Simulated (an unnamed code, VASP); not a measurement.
# Te2Mo in two plane-wave programs, part 2 of 2

One calculation is typed for both programs; each brings its own data sets. How far apart do they land? The cell is taken from a series of runs on this material, whose earlier steps may have relaxed, scaled, displaced or heated it; both programs get it as it stands.

VASP 6.6.1 and the unnamed code.

So far: Starting point; VASP: single point, LDA, spin-orbit coupling.

### Step 3. The unnamed code: single point, LDA, spin-orbit coupling

Level of this step: the unnamed code beside VASP: Kohn-Sham DFT, plane waves, LDA, spin-orbit coupling (unnamed code).

The unnamed code runs on its fully relativistic PAW (standard-fr) files.

The same cell, functional (in two slightly different forms), mesh and smearing now go to the unnamed code, which takes its cutoff from its data sets.

Input file input.yaml:

```yaml
crystal:
  lattice:
    - [3.471927599, 0.0, 0.0]
    - [-1.7359637995, 3.0067775008, 0.0]
    - [0.0, 0.0, 13.7640161363]
  atoms:
    - { symbol: Te, position: [0.6666666667, 0.3333333333, 0.3805336944] }
    - { symbol: Te, position: [0.3333333333, 0.6666666667, 0.8805336944] }
    - { symbol: Te, position: [0.6666666667, 0.3333333333, 0.1194663056] }
    - { symbol: Te, position: [0.3333333333, 0.6666666667, 0.6194663056] }
    - { symbol: Mo, position: [0.6666666667, 0.3333333333, 0.75] }
    - { symbol: Mo, position: [0.3333333333, 0.6666666667, 0.25] }
kpoints:
  mp_grid: { grid: [12, 12, 4] }
  band_path:
    path:
      - [[0.5, 0.0, 0.0], [0.0, 0.0, 0.0], [0.3333333333333, 0.3333333333333, 0.0]]
      - [[0.0, 0.0, 0.0], [0.0, 0.0, 0.5]]
    npoints: 20
scf:
  occupations: { method: fermi_dirac, width: 0.02 }
  n_extra_bands: 20
hamiltonian:
  xc: lda
  pseudopotentials: { kind: paw_fr }
output:
  forces: true
  stress: true
  fatbands: true
magnetization:
  noncollinear: true
  spin_orbit: true
```

The run is started by

```
$ dft run input.yaml --threads 4 --pin off --max-ram 8192MiB --backend cpu --events-out ev --progress --plain --runs-dir out
```

Numbers of over 12 decimals in the logs are rounded to 6 here.

What it wrote:

```text
scf.n_extra_bands = 20 over 92 filled bands (N_el = 92.0): the run solves 112 bands
Engine: dft, aarch64-unknown-linux-gnu
Pseudopotentials: kind: paw_fr
Pseudopotential: Te, paw_fr, valence charge 16, recommended cutoff 420 eV (normal), Te.paw#standard-fr
Pseudopotential: Mo, paw_fr, valence charge 14, recommended cutoff 420 eV (normal), Mo.paw#standard-fr
Functional definition: SPW92
  exchange = slater_x
  correlation = pw_c
non-collinear run that drives no moment, with spin-orbit: no starting moment large enough to seed its density (crystal.atoms[].spin), no starting occupations that ask for one, no magnetisation constraint and no magnetic field, so the semilocal B_xc is pinned to zero
Crystal: 6 atoms, lattice volume = 143.687 Å³
Basis set: ecut = 420 eV, 2813 PW (Γ)
Bands: 112, of which v1, the nominal top of the filled ones, is band 92 counted from 1 (91 counted from 0)
Symmetry: 24 space group operations + 24 with time reversal
Magnetic group: BNS 194.264 (UNI 1494), of the structure as read, at distance tolerance 5.2e-5 Å
k-points: 57 of 576
Projection manifold: j_resolved (fully-relativistic pseudo-atomic orbitals)
Non-local potential: Te, projectors of the file, l = 0: 2, l = 1: 4, l = 2: 4, l = 3: 4
Non-local potential: Mo, projectors of the file, l = 0: 3, l = 1: 4, l = 2: 4, l = 3: 2
PAW form: soft (Blöchl's): semilocal exchange-correlation on the pseudo side does not see the compensation charge
PAW frozen core: Te, regenerated for the run's functional, and the local potential with it (the file was generated under x = pbe(κ = 0.804, μ = 0.219515), c = pbe(β = 0.066725))
PAW frozen core: Mo, regenerated for the run's functional, and the local potential with it (the file was generated under x = pbe(κ = 0.804, μ = 0.219515), c = pbe(β = 0.066725))
PAW one-centre angular grid: Te, 590 points (default); XC on 64 Gauss nodes
PAW one-centre angular grid: Mo, 590 points (default); XC on 64 Gauss nodes
Initial density: superposition of atomic densities (chi_scale 0.1, normalization cell, long waves kept (reshape's long-wave potential 0.01 eV rms))
Initial wavefunctions: pseudopotential atomic-orbital guess
Functional: x = slater, c = lda
SCF iter   1: F=—  HF=-37010.582248 eV  |F-HF|=—  |Δ(HF+E_count)|=         —  Δρ=5.62e-2  dr2=6.27e0  dr2_m=0.00e0 (ungated)  ethr=3.10e-3  |M|=0.00e0 ∫|m|=0.00e0 μB  |m|>n=0.0e0 m-floor=0.0e0 τ_xc=0.0e0  β_m=0.30  ⟨swp⟩=7.3  Hψ=14840  notcnv=0  defer=140
preconditioner: auto → Resta (q_TF=auto, 2.533 Å⁻¹)  ε∞=6.3  [insulator: Δε(μ)=0.692 eV  Ē_g=8.044 eV  σ=0.020 eV  W_gap=1.00  n_scr=52 (ndim 8)  ℏωp=18.6 eV  f_vac=0.004  D(μ)=0.00/eV (n_scr^D=0)  ε∞_Penn≈6.3]
spin=Noncollinear: Resta preconditioning applied to the charge; magnetization (m_x, m_y, m_z) channels mix plain (no charge-response kernel on spin).
SCF iter   2: F=—  HF=-37009.442262 eV  |F-HF|=—  |Δ(HF+E_count)|=    1.14e0  Δρ=2.78e-2  dr2=1.59e0  dr2_m=0.00e0 (ungated)  ethr=3.10e-3  |M|=0.00e0 ∫|m|=0.00e0 μB  |m|>n=0.0e0 m-floor=0.0e0 τ_xc=0.0e0  β_m=0.39  ⟨swp⟩=2.1  Hψ=4345  notcnv=0  defer=730
SCF iter   3: F=—  HF=-37009.076393 eV  |F-HF|=—  |Δ(HF+E_count)|=   3.66e-1  Δρ=1.46e-2  dr2=5.55e-1  dr2_m=0.00e0 (ungated)  ethr=1.73e-3  |M|=0.00e0 ∫|m|=0.00e0 μB  |m|>n=0.0e0 m-floor=0.0e0 τ_xc=0.0e0  β_m=0.70  ⟨swp⟩=2.0  Hψ=3660  notcnv=0  defer=730
SCF iter   4: F=—  HF=-37008.922244 eV  |F-HF|=—  |Δ(HF+E_count)|=   1.54e-1  Δρ=2.51e-3  dr2=1.21e-2  dr2_m=0.00e0 (ungated)  ethr=6.03e-4  |M|=0.00e0 ∫|m|=0.00e0 μB  |m|>n=0.0e0 m-floor=0.0e0 τ_xc=0.0e0  β_m=0.77  ⟨swp⟩=2.4  Hψ=3878  notcnv=0  defer=730
SCF iter   5: F=—  HF=-37008.919529 eV  |F-HF|=—  |Δ(HF+E_count)|=   2.72e-3  Δρ=5.99e-4  dr2=7.97e-4  dr2_m=0.00e0 (ungated)  ethr=1.32e-5  |M|=0.00e0 ∫|m|=0.00e0 μB  |m|>n=0.0e0 m-floor=0.0e0 τ_xc=0.0e0  β_m=0.89  ⟨swp⟩=2.1  Hψ=3969  notcnv=0  defer=730
SCF iter   6: F=—  HF=-37008.919502 eV  |F-HF|=—  |Δ(HF+E_count)|=   2.61e-5  Δρ=1.18e-4  dr2=2.78e-5  dr2_m=0.00e0 (ungated)  ethr=8.66e-7  |M|=0.00e0 ∫|m|=0.00e0 μB  |m|>n=0.0e0 m-floor=0.0e0 τ_xc=0.0e0  β_m=0.94  ⟨swp⟩=2.0  Hψ=3843  notcnv=0  defer=730
SCF iter   7: F=—  HF=-37008.919598 eV  |F-HF|=—  |Δ(HF+E_count)|=   9.51e-5  Δρ=2.87e-5  dr2=1.43e-6  dr2_m=0.00e0 (ungated)  ethr=3.02e-8  |M|=0.00e0 ∫|m|=0.00e0 μB  |m|>n=0.0e0 m-floor=0.0e0 τ_xc=0.0e0  β_m=0.97  ⟨swp⟩=2.3  Hψ=4443  notcnv=0  defer=730
SCF iter   8: F=—  HF=-37008.919598 eV  |F-HF|=—  |Δ(HF+E_count)|=   4.91e-7  Δρ=1.06e-5  dr2=1.90e-7  dr2_m=0.00e0 (ungated)  ethr=1.56e-9  |M|=0.00e0 ∫|m|=0.00e0 μB  |m|>n=0.0e0 m-floor=0.0e0 τ_xc=0.0e0  β_m=0.98  ⟨swp⟩=2.0  Hψ=5104  notcnv=0  defer=730
SCF iter   9: F=-37008.919598 eV  HF=-37008.919598 eV  |F-HF|=1.73e-9  |Δ(HF+E_count)|=   6.18e-9  Δρ=2.09e-6  dr2=5.13e-9  dr2_m=0.00e0 (ungated)  ethr=1.09e-10  |M|=0.00e0 ∫|m|=0.00e0 μB  |m|>n=0.0e0 m-floor=0.0e0 τ_xc=0.0e0  ⟨swp⟩=12.5  Hψ=15665  notcnv=0
SCF 1 converged in 9 iterations: F = -37008.919598 eV  dr2 = 5.13e-9
  greatest PAW one-centre occupation: 0.999 electrons in one spin orbital (limit 2), on the Mo atom at site 5 (counted from 0), in its partial waves of l = 0
NSCF: frozen V_eff on 62 k-points
SCF converged after 9 iterations
Magnetization: |M| = 0.0000 μB,  M = (+0.0000, +0.0000, +0.0000) μB
Absolute magnetization: 0.0000 μB (∫|m|)
  site 0: m = (+0.0000, +0.0000, +0.0000) μB, |m| = 0.0000 μB  (R = 1.11 Å)
  site 1: m = (+0.0000, +0.0000, +0.0000) μB, |m| = 0.0000 μB  (R = 1.11 Å)
  site 2: m = (+0.0000, +0.0000, +0.0000) μB, |m| = 0.0000 μB  (R = 1.11 Å)
  site 3: m = (+0.0000, +0.0000, +0.0000) μB, |m| = 0.0000 μB  (R = 1.11 Å)
  site 4: m = (+0.0000, +0.0000, +0.0000) μB, |m| = 0.0000 μB  (R = 1.11 Å)
  site 5: m = (+0.0000, +0.0000, +0.0000) μB, |m| = 0.0000 μB  (R = 1.11 Å)
Free energy (F): -37008.919598 eV
Harris-Foulkes:  -37008.919598 eV  (|F-HF|=1.73e-9)
Internal energy: -37008.919598 eV  (E = F + TS)
E sigma→0 (E₀):  -37008.919598 eV
Fermi energy:    13.252348 eV
--- Per-component energies (eV) ---
  E_band       = -1101.707389
  E_kinetic    = 1620.388013
  E_local      = -7115.601902  (includes V_loc(G=0)·N_el)
  E_nonlocal   = -918.922779
  E_hartree    = 4011.993617
  E_xc         = -864.938398
  E_vxc        = -882.671887  (∫ρ·V_xc dr)
  E_paw        = -24234.818654  (= ΣΔE_a)
  E_vpaw       = -1828.884084  (= ΣTr[D̂ρ^β])
  E_aug_tail   = -0.000684  (compensation charges beyond the density's cutoff)
  E_ewald      = -9510.710682
  E_core_change = 3.691871  (= ΣΔE_core)
  E_smearing   = -0.000000  (= −TS)
  E_closure    = 0.000000  (closes the sum)
  Σ components = -37008.919598   (vs F -37008.919598, Δ=0.00e0)
--- Forces (eV/Å), atoms counted from 1 ---
  atom   1  Te    -0.00000000     0.00000000     0.00730314
  atom   2  Te    -0.00000000    -0.00000000     0.00730314
  atom   3  Te    -0.00000000     0.00000000    -0.00730314
  atom   4  Te     0.00000000    -0.00000000    -0.00730314
  atom   5  Mo     0.00000000     0.00000000     0.00000000
  atom   6  Mo     0.00000000    -0.00000000    -0.00000000
  max |Σ_I F_I| component: 1.16e-18 eV/Å
--- Stress (GPa, compression-positive) ---
        0.128580       0.000000       0.000000
        0.000000       0.128580      -0.000000
        0.000000      -0.000000       0.069816
  P = ⅓ Tr σ = 0.1090 GPa (1.090 kbar)
--- Band table (eV; the first three rows and the last of 57) ---
  k-point 0: bands = [... 88 lower, 12.6066, 12.6066, 12.9310, 12.9310, 15.5543, 15.5543, 15.7066, 15.7066, ... 16 higher]
  k-point 1: bands = [... 88 lower, 12.7152, 12.7152, 12.9114, 12.9114, 15.5647, 15.5647, 15.6548, 15.6548, ... 16 higher]
  k-point 2: bands = [... 88 lower, 12.8442, 12.8442, 12.8442, 12.8442, 15.5976, 15.5976, 15.5976, 15.5976, ... 16 higher]
  k-point 56: bands = [... 88 lower, 12.5431, 12.5431, 12.7497, 12.7497, 13.9134, 13.9134, 13.9544, 13.9544, ... 16 higher]
```

Run time: 2.3 min. Hardware: 4 threads of Arm Neoverse V2, shared host; peak memory 2 GiB.

### Step 4. Side by side

Known differences besides the potentials themselves: spin-orbit coupling enters by fully relativistic files in the unnamed code and inside the spheres in VASP; the data sets hold 92 valence electrons in the unnamed code (on its fully relativistic PAW (standard-fr) files) and 52 in VASP; the cutoff is 420 eV in the unnamed code and 500 eV in VASP; VASP's log shows a relativistic correction to its local exchange, the unnamed code's none. Total energies have different zeros and are not compared.

The two programs side by side:

```csv
quantity,unnamed code,VASP,difference
pressure (GPa),0.11,0.35,-0.24
gap on the k mesh (eV),0.678,0.667,+0.011
```

Forces (eV/Å; atoms numbered as in POSCAR):

```csv
atom,"unnamed code x, y, z","VASP x, y, z"
Te1,"0.000, 0.000, 0.007","0.000, 0.000, 0.057"
Te2,"0.000, 0.000, 0.007","0.000, 0.000, 0.057"
Te3,"0.000, 0.000, -0.007","0.000, 0.000, -0.057"
Te4,"0.000, 0.000, -0.007","0.000, 0.000, -0.057"
Mo5,"0.000, 0.000, 0.000","0.000, 0.000, 0.000"
Mo6,"0.000, 0.000, 0.000","0.000, 0.000, 0.000"
```

The forces differ by 23 meV/Å r.m.s., where the r.m.s. force is 0.003 eV/Å in the unnamed code and 0.027 eV/Å in VASP: the atoms lie near their places of rest in the unnamed code, so a percentage would say little (all taken over all components). A gap on the mesh is an upper bound, since the band edges may lie between its points.

### Step 5. What the set-up changes

Further runs change the set-up of one program: the unnamed code's method, potentials or start, or VASP's data sets, cutoff or form of LDA. The table gives the unnamed code less VASP for each quantity, since a change that brings one quantity closer may part another.

```csv
run,r.m.s. force difference (meV/Å),pressure (GPa),gap on the k mesh (eV)
as above,23,-0.24,0.011
VASP with the data sets Te_sv_GW and Mo and a cutoff of 600 eV,8.1,0.95,-0.0058
```

### Step 6. Results

| Property | Result |
| --- | --- |
| r.m.s. force difference (single point, LDA, spin-orbit coupling) | 23 meV/Å |

**Reading.** The r.m.s. force difference is 23 meV/Å (single point, LDA, spin-orbit coupling), beyond the 12 meV/Å picked in this series as the mark of a large difference. The data sets hold unlike numbers of valence electrons (92 in the unnamed code and 52 in VASP), so part of the differences may come from the potentials. Single point, LDA, spin-orbit coupling, VASP with the data sets Te_sv_GW and Mo and a cutoff of 600 eV: r.m.s. force difference goes from 23 to 8.1 meV/Å; the difference in pressure goes from -0.24 to 0.95 GPa; the difference in gap on the k mesh goes from 0.011 to -0.0058 eV. Such differences can come from data sets, numerical settings and the points named under the comparisons, not from the functional's error against experiment.

[Lines on the potential files, build, host, timing and source positions are cut from VASP's logs without a mark.]

[Logs are printed without paths, hosts, clocks, repeated set-up lines and the standing remarks that a program may print on its own settings, such as how far it seeks lower states.]

[Hosts, paths, dates, database ids (printed as entryN), source tags and the programs' standing remarks are cut or masked in the printed files.]

[VASP runs that did not converge can be left out without a line of their own.]
